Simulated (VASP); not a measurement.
# ScCu (Pm-3m) in VASP: relaxation of cell and atoms with r2SCAN

Aim: the relaxation of cell and atoms of ScCu with r2SCAN.

Program: VASP 6.6.1. These are calculated values, not measurements. Logs are shortened: lines on timing, memory, paths and dates and some standing lists are left out, and cuts for length are marked.

**1. The cell of the first run**

It takes space group Pm-3m (No. 221, cubic). The conventional cell has a = 3.256 Å, b = 3.256 Å, c = 3.256 Å, α = 90.00°, β = 90.00°, γ = 90.00°. Within 3.7 Å of Sc (site symmetry m-3m) lie 8 Cu at 2.82 Å and 6 Sc at 3.26 Å. Cu (site symmetry m-3m) has 8 Sc at 2.82 Å and 6 Cu at 3.26 Å within 3.7 Å.

**2. Relaxation of cell and atoms, r2SCAN**

The input, POSCAR:

```
ScCu
1.0
    3.2560000000      0.0000000000      0.0000000000
    0.0000000000      3.2560000000      0.0000000000
    0.0000000000      0.0000000000      3.2560000000
Sc Cu
1 1
Direct
    0.5000000000      0.5000000000      0.5000000000
    0.0000000000      0.0000000000      0.0000000000
```

The input, INCAR.step1:

```
SYSTEM = ScCu
PREC = Accurate
ENCUT = 600
ISMEAR = -1
SIGMA = 0.05
LREAL = .False.
LASPH = .True.
NELM = 60
GGA = PE
ALGO = Normal
EDIFF = 1E-4
LWAVE = .True.
LCHARG = .False.
```

The input, INCAR.step2:

```
SYSTEM = ScCu
PREC = Accurate
ENCUT = 600
EDIFF = 1E-6
ISMEAR = -1
SIGMA = 0.05
LREAL = .False.
LASPH = .True.
NELM = 60
ALGO = Normal
ISIF = 3
LWAVE = .False.
LCHARG = .False.
METAGGA = R2SCAN
LMIXTAU = .True.
IBRION = 2
NSW = 100
EDIFFG = -0.005
ISTART = 1
```

The input, KPOINTS:

```
Automatic mesh
0
Gamma
  10 10 10
  0 0 0
```

Potentials or basis: VASP PAW PBE potentials, release 64 (Sc_sv, Cu).

Launch:

```
> cat potpaw_PBE.64/Sc_sv/POTCAR potpaw_PBE.64/Cu/POTCAR > POTCAR
> cp INCAR.step1 INCAR
> mpirun -np 1 vasp_std > vasp.out
> cp INCAR.step2 INCAR
> mpirun -np 1 vasp_std > vasp.out
```

OUTCAR:

```text
SYSTEM = ScCu
   PREC = Accurate
   ENCUT = 600
   EDIFF = 1E-6
   ISMEAR = -1
   LREAL = .False.
   LASPH = .True.
   NELM = 60
   ISIF = 3
   METAGGA = R2SCAN
   IBRION = 2
   NSW = 100
   EDIFFG = -0.005
   ISTART = 1

 ion  position               nearest neighbor table
   1  0.500  0.500  0.500-   2 2.82   2 2.82   2 2.82   2 2.82   2 2.82   2 2.82   2 2.82   2 2.82

   2  0.000  0.000  0.000-   1 2.82   1 2.82   1 2.82   1 2.82   1 2.82   1 2.82   1 2.82   1 2.82

  LATTYP: Found a simple cubic cell.
 ALAT       =     3.2560000000

  Lattice vectors:

 A1 = (   3.2560000000,   0.0000000000,   0.0000000000)
 A2 = (   0.0000000000,   3.2560000000,   0.0000000000)
 A3 = (   0.0000000000,   0.0000000000,   3.2560000000)

Analysis of symmetry for initial positions (statically):
=====================================================================
 Subroutine PRICEL returns:
 Original cell was already a primitive cell.

 Routine SETGRP: Setting up the symmetry group for a
 simple cubic supercell.

 Subroutine GETGRP returns: Found 48 space group operations
 (whereof 48 operations were pure point group operations)
 out of a pool of 48 trial point group operations.

The static configuration has the point symmetry O_h .

Analysis of symmetry for dynamics (positions and initial velocities):
=====================================================================
 Subroutine PRICEL returns:
 Original cell was already a primitive cell.

 Routine SETGRP: Setting up the symmetry group for a
 simple cubic supercell.

 Subroutine GETGRP returns: Found 48 space group operations
 (whereof 48 operations were pure point group operations)
 out of a pool of 48 trial point group operations.

The dynamic configuration has the point symmetry O_h .

 Subroutine INISYM returns: Found 48 space group operations
 (whereof 48 operations are pure point group operations),
 and found     1 'primitive' translations

----------------------------------------------------------------------------------------

                                     Primitive cell

  volume of cell :      34.5186

  direct lattice vectors                    reciprocal lattice vectors
     3.256000000  0.000000000  0.000000000     0.307125307  0.000000000  0.000000000
     0.000000000  3.256000000  0.000000000     0.000000000  0.307125307  0.000000000
     0.000000000  0.000000000  3.256000000     0.000000000  0.000000000  0.307125307

  length of vectors
     3.256000000  3.256000000  3.256000000     0.307125307  0.307125307  0.307125307

  position of ions in fractional coordinates (direct lattice)
     0.500000000  0.500000000  0.500000000
     0.000000000  0.000000000  0.000000000

  ion indices of the primitive-cell ions
   primitive index   ion index
                 1           1
                 2           2

----------------------------------------------------------------------------------------

 KPOINTS: Automatic mesh

Automatic generation of k-mesh.
 Grid dimensions read from file:
 generate k-points for:   10   10   10

 Generating k-lattice:

  Cartesian coordinates                     Fractional coordinates (reciprocal lattice)
     0.030712531  0.000000000  0.000000000     0.100000000  0.000000000  0.000000000
     0.000000000  0.030712531  0.000000000     0.000000000  0.100000000  0.000000000
     0.000000000  0.000000000  0.030712531     0.000000000  0.000000000  0.100000000

  Length of vectors
     0.030712531  0.030712531  0.030712531

  Shift w.r.t. Gamma in fractional coordinates (k-lattice)
     0.000000000  0.000000000  0.000000000

 Subroutine IBZKPT returns following result:
 ===========================================

 Found     56 irreducible k-points:

 Following reciprocal coordinates:
            Coordinates               Weight
  0.000000  0.000000  0.000000      1.000000
  0.100000  0.000000  0.000000      6.000000
  0.200000  0.000000  0.000000      6.000000
  0.300000  0.000000  0.000000      6.000000
  0.400000  0.000000  0.000000      6.000000
  0.500000  0.000000  0.000000      3.000000
[... 16 lines left out ...]
  0.200000  0.100000  0.100000     24.000000
  0.300000  0.100000  0.100000     24.000000
 [... further k-points ...]
   k-points           NKPTS =     56   k-points in BZ     NKDIM =     56   number of bands    NBANDS=     15
   number of dos      NEDOS =    301   number of ions     NIONS =      2
   total plane-waves  NPLWV =  21952
   dimension x,y,z NGX =    28 NGY =   28 NGZ =   28
   dimension x,y,z NGXF=    56 NGYF=   56 NGZF=   56
   ions per type =               1   1
   NGX,Y,Z   is equivalent  to a cutoff of  14.30, 14.30, 14.30 a.u.
   NGXF,Y,Z  is equivalent  to a cutoff of  28.59, 28.59, 28.59 a.u.
 SYSTEM =  ScCu
   PREC   = accura    normal or accurate (medium, high low for compatibility)
   ISTART =      1    job   : 0-new  1-cont  2-samecut
   ICHARG =      0    charge: 1-file 2-atom 10-const
   ISPIN  =      1    spin polarized calculation?
   LNONCOLLINEAR =      F non collinear calculations
   LSORBIT =      F    spin-orbit coupling
   LASPH  =      T    aspherical Exc in radial PAW
   ENCUT  =  600.0 eV  44.10 Ry    6.64 a.u.   6.50  6.50  6.50*2*pi/ulx,y,z
   NELM   =     60;   NELMIN=  2; NELMDL=  0     # of ELM steps
   EDIFF  = 0.1E-05   stopping-criterion for ELM
   LREAL  =      F    real-space projection
   EDIFFG = -.5E-02   stopping-criterion for IOM
   NSW    =    100    number of steps for IOM
   IBRION =      2    ionic relax: 0-MD 1-quasi-New 2-CG
   NFREE  =      1    steps in history (QN), initial steepest desc. (CG)
   ISIF   =      3    stress and relaxation
   ISYM   =      2    0-nonsym 1-usesym 2-fastsym
   POTIM  = 0.5000    time-step for ionic-motion
   TEBEG  =    0.0;   TEEND  =   0.0 temperature during run
   PSTRESS=    0.0 pullay stress
   NELECT =      22.0000    total number of electrons
   NUPDOWN=      -1.0000    fix difference up-down
   EMIN   =  10.00;   EMAX   =-10.00  energy-range for DOS
   EFERMI =   0.00;   METHOD = LEGACY
   ISMEAR =    -1;   SIGMA  =   0.05  broadening in eV -4-tet -1-fermi 0-gaus
   EFERMI_NEDOS =   21; number of points for ismear=-14 and -15
   IALGO  =     38    algorithm
   IMIX   =      4    mixing-type and parameters
     AMIX     =   0.40;   BMIX     =  1.00
     AMIX_MAG =   1.60;   BMIX_MAG =  1.00
  volume/ion in A,a.u.               =      17.26       116.47
  Fermi-wavevector in a.u.,A,eV,Ry     =   1.408850  2.662340 27.005625  1.984857
  Thomas-Fermi vector in A             =   2.530966
   LORBIT       =      0    0 simple, 1 ext, 2 COOP (PROOUT), +10 PAW based schemes
   METAGGA = R2SCAN    functional components
   LHFCALC =     F    Hartree Fock is set to
   AEXX    =    0.0000 exact exchange contribution
   IVDW    =     0    specifies the selected vdW correction
   LEPSILON=     F    determine dielectric tensor
   LRPA    =     F    only Hartree local field effects (RPA)
 conjugate gradient relaxation of ions
 non-spin polarized calculation
  energy-cutoff  :      600.00
  volume of cell :       34.52
 maximum number of plane-waves:      1189
 NGX is ok and might be reduce to    28
   NGX = 13   NGY = 13   NGZ = 13

--------------------------------------- Ionic step        1  -------------------------------------------

 number of electron      22.0000012 magnetization

 Free energy of the ion-electron system (eV)
  ---------------------------------------------------
  ext. energy  EPLUGINS =         0.00000000
  ---------------------------------------------------
  free energy    TOTEN  =       -22.74031941 eV

  energy without entropy =      -22.72762203  energy(sigma->0) =      -22.73397072

------------------------ aborting loop because EDIFF is reached ----------------------------------------

  FORCE on cell =-STRESS in cart. coord.  units (eV):
  Direction    XX          YY          ZZ          XY          YZ          ZX
  --------------------------------------------------------------------------------------
  -------------------------------------------------------------------------------------
  Total       -0.2187675     -0.2187675     -0.2187675     -0.0000000     -0.0000000     -0.0000000
  in kB      -10.1540728    -10.1540728    -10.1540728     -0.0000000     -0.0000000     -0.0000000
  external PRESSURE =     -10.1540728 kB  Pullay stress =       0.0000000 kB
[... 57 lines left out ...]
  energy  without entropy=      -22.7284165071  energy(sigma->0) =      -22.73478442

--------------------------------------- Ionic step        3  -------------------------------------------

 number of electron      22.0000014 magnetization

 Free energy of the ion-electron system (eV)
  ---------------------------------------------------
  ext. energy  EPLUGINS =         0.00000000
  ---------------------------------------------------
  free energy    TOTEN  =       -22.74144131 eV

  energy without entropy =      -22.72872059  energy(sigma->0) =      -22.73508095

 E-fermi :   5.5652     XC(G=0): -12.0404

 val. band max:        5.5575328699   @ k =   0.4000   0.4000   0.1000
 cond. band min:       5.5795906079   @ k =   0.3000   0.3000   0.1000
 fundamental gap:      0.0220577380
 Fermi energy:         5.5651899945

 k-point     1 :       0.0000    0.0000    0.0000
  band No.  band energies     occupation
      1     -46.2481      2.00000
      2     -23.7909      2.00000
      3     -23.7909      2.00000
      4     -23.7909      2.00000
      5      -1.9637      2.00000
      6       1.5375      2.00000
      7       1.5375      2.00000
      8       2.4439      2.00000
      9       2.4439      2.00000
     10       2.4439      2.00000
     11       6.2649      0.00000
     12       6.2649      0.00000
     13       9.0081      0.00000
     14       9.0081      0.00000
     15       9.0081      0.00000
[... 397 lines left out ...]
 k-point    24 :       0.3000    0.1000    0.1000
  band No.  band energies     occupation
      1     -46.2290      2.00000
      2     -23.9465      2.00000
      3     -23.7987      2.00000
      4     -23.7967      2.00000
      5      -0.2364      2.00000
      6       1.8500      2.00000
      7       1.9096      2.00000
      8       2.3143      2.00000
      9       2.3342      2.00000
     10       2.4582      2.00000
     11       5.3544      1.97093
     12       6.2569      0.00000
     13       7.4474      0.00000
     14       7.5620      0.00000
     15       8.7237      0.00000

 [... further k-points ...]

------------------------ aborting loop because EDIFF is reached ----------------------------------------

  FORCE on cell =-STRESS in cart. coord.  units (eV):
  Direction    XX          YY          ZZ          XY          YZ          ZX
  --------------------------------------------------------------------------------------
  -------------------------------------------------------------------------------------
  Total       -0.0072103     -0.0072103     -0.0072103      0.0000000      0.0000000     -0.0000000
  in kB       -0.3381636     -0.3381636     -0.3381636      0.0000000      0.0000000     -0.0000000
  external PRESSURE =      -0.3381636 kB  Pullay stress =       0.0000000 kB
[... 17 lines left out ...]
  FREE ENERGIE OF THE ION-ELECTRON SYSTEM (eV)
  ---------------------------------------------------
  free  energy   TOTEN  =       -22.7414413141 eV

  energy  without entropy=      -22.7287205912  energy(sigma->0) =      -22.73508095

 reached required accuracy - stopping structural energy minimisation
```

Run time: 4.6 min. Hardware: 1 thread of Intel Xeon Platinum 8259CL at 2.50GHz (Skylake/Cascade Lake), shared host; peak memory 0.2 GiB.

Results:

```
Free energy                           : -22.7414 eV
Relaxed volume                        : 17.08 Å³/atom
Relaxed cell                          : a = 3.245 Å, b = 3.245 Å, c = 3.245 Å, α = 90.00°, β = 90.00°, γ = 90.00°
Space group after relaxing (to 0.1 Å) : Pm-3m (No. 221)
Energy gained by relaxing             : 0.6 meV/atom
Ionic steps                           : 3
Pressure after relaxing               : 0.0 GPa
Band gap on the k mesh                : zero (bands 11 and 12 overlap by 2.25 eV)
```

The path:
```
step  energy change (eV)  largest force (eV/Å)  pressure (GPa)  volume (Å³)
   1              0.0000                0.0000           -1.02        34.52
   2             -0.0008                0.0000            0.32        33.98
   3             -0.0011                0.0000           -0.03        34.16
```

Final structure:
```
CELL_PARAMETERS angstrom
3.24474 0.00000 0.00000
0.00000 3.24474 0.00000
0.00000 0.00000 3.24474
ATOMIC_POSITIONS crystal
Sc 0.50000 0.50000 0.50000
Cu 0.00000 0.00000 0.00000
```

Caveat: the PAW data sets were made with another functional, which shifts forces and pressure a little.
